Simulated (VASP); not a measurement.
Energy against volume of KTaO₃ (cubic perovskite). Computed with r2SCAN meta-GGA, VASP's PBE PAW potentials (set 64) (plane waves; VASP 6.6.1).

```json
[
 {"V (Å³/atom)": "11.996", "E (eV/atom)": "-17.39800"},
 {"V (Å³/atom)": "12.378", "E (eV/atom)": "-17.42427"},
 {"V (Å³/atom)": "12.761", "E (eV/atom)": "-17.43273"},
 {"V (Å³/atom)": "13.144", "E (eV/atom)": "-17.42611"},
 {"V (Å³/atom)": "13.527", "E (eV/atom)": "-17.40669"}
]
```

Question: Fit a third-order Birch-Murnaghan equation of state.

Answer: 
```json
{
  "volume_per_atom": "12.77 Å^3/atom",
  "bulk_modulus": "2090 kbar",
  "pressure_derivative_of_the_bulk_modulus": "4.51",
  "lattice_constant_a": "3.997 Å"
}
```

Measured: bulk modulus 220 GPa (computed value off by -5.0 %), as given by S. Tinte et al., Physical review. B, Condensed matter (1998), arXiv:cond-mat/9809379. The calculation is for a static lattice, while the measured bulk modulus holds thermal and zero-point effects. These normally soften a crystal, so they don't explain why the computed value is the lower one.

The compound is KTaO3 in the cubic perovskite structure. It was relaxed first.
